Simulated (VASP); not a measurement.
Here is a VASP 6.6.1 calculation.

The input INCAR:

```
SYSTEM = B17AuN18
PREC = Accurate
ENCUT = 520
EDIFF = 1E-8
ISMEAR = -5
SIGMA = 0.1
LREAL = Auto
LASPH = .True.
NELM = 100
ALGO = Fast
ISIF = 2
LWAVE = .False.
LCHARG = .False.
GGA = PE
IVDW = 13
LEFG = .True.
NBANDS = 100
```

File KPOINTS:

```
Automatic mesh
0
Gamma
  3 3 3
  0 0 0
```

POSCAR

```
B17AuN18
1.0
    7.4947200000      0.0000000000      0.0000000000
   -3.7473600000      6.4906179144      0.0000000000
    0.0000000000      0.0000000000      6.6357000000
Au B N
1 17 18
Direct
    0.1111111111      0.2222222222      0.2500000000
    0.1111111111      0.5555555556      0.2500000000
    0.1111111111      0.8888888889      0.2500000000
    0.4444444444      0.2222222222      0.2500000000
    0.4444444444      0.5555555556      0.2500000000
    0.4444444444      0.8888888889      0.2500000000
    0.7777777778      0.2222222222      0.2500000000
    0.7777777778      0.5555555556      0.2500000000
    0.7777777778      0.8888888889      0.2500000000
    0.2222222222      0.1111111111      0.7500000000
    0.2222222222      0.4444444444      0.7500000000
    0.2222222222      0.7777777778      0.7500000000
    0.5555555556      0.1111111111      0.7500000000
    0.5555555556      0.4444444444      0.7500000000
    0.5555555556      0.7777777778      0.7500000000
    0.8888888889      0.1111111111      0.7500000000
    0.8888888889      0.4444444444      0.7500000000
    0.8888888889      0.7777777778      0.7500000000
    0.1111111111      0.2222222222      0.7500000000
    0.1111111111      0.5555555556      0.7500000000
    0.1111111111      0.8888888889      0.7500000000
    0.4444444444      0.2222222222      0.7500000000
    0.4444444444      0.5555555556      0.7500000000
    0.4444444444      0.8888888889      0.7500000000
    0.7777777778      0.2222222222      0.7500000000
    0.7777777778      0.5555555556      0.7500000000
    0.7777777778      0.8888888889      0.7500000000
    0.2222222222      0.1111111111      0.2500000000
    0.2222222222      0.4444444444      0.2500000000
    0.2222222222      0.7777777778      0.2500000000
    0.5555555556      0.1111111111      0.2500000000
    0.5555555556      0.4444444444      0.2500000000
    0.5555555556      0.7777777778      0.2500000000
    0.8888888889      0.1111111111      0.2500000000
    0.8888888889      0.4444444444      0.2500000000
    0.8888888889      0.7777777778      0.2500000000
```

Potentials or basis: VASP PAW PBE potentials, release 64 (Au, B, N).

The run is started by

```console
$ cat potpaw_PBE.64/Au/POTCAR potpaw_PBE.64/B/POTCAR potpaw_PBE.64/N/POTCAR > POTCAR
$ mpirun -np 1 vasp_std > vasp.out
```

Task: Estimate the dispersion energy per atom.

Result: -0.177 eV.

Task: Predict the largest force.

Result: 47.441 eV/Å.

Stress tensor (GPa, compression positive):
```
60.18  0.00  0.00
 0.00 60.18  0.00
 0.00  0.00 -0.11
```

Caveat: the pressure on the cell as given is tens of GPa; tetrahedron occupations give inexact forces and stress in metals. The run has no spin-orbit coupling, so splittings on Au are missing.

Cost: the VASP run behind this (36 atoms in its input) took 11 min (wall time) on one MPI rank of Intel Xeon Platinum 8488C (Sapphire Rapids). The host was shared, so the time is rough.
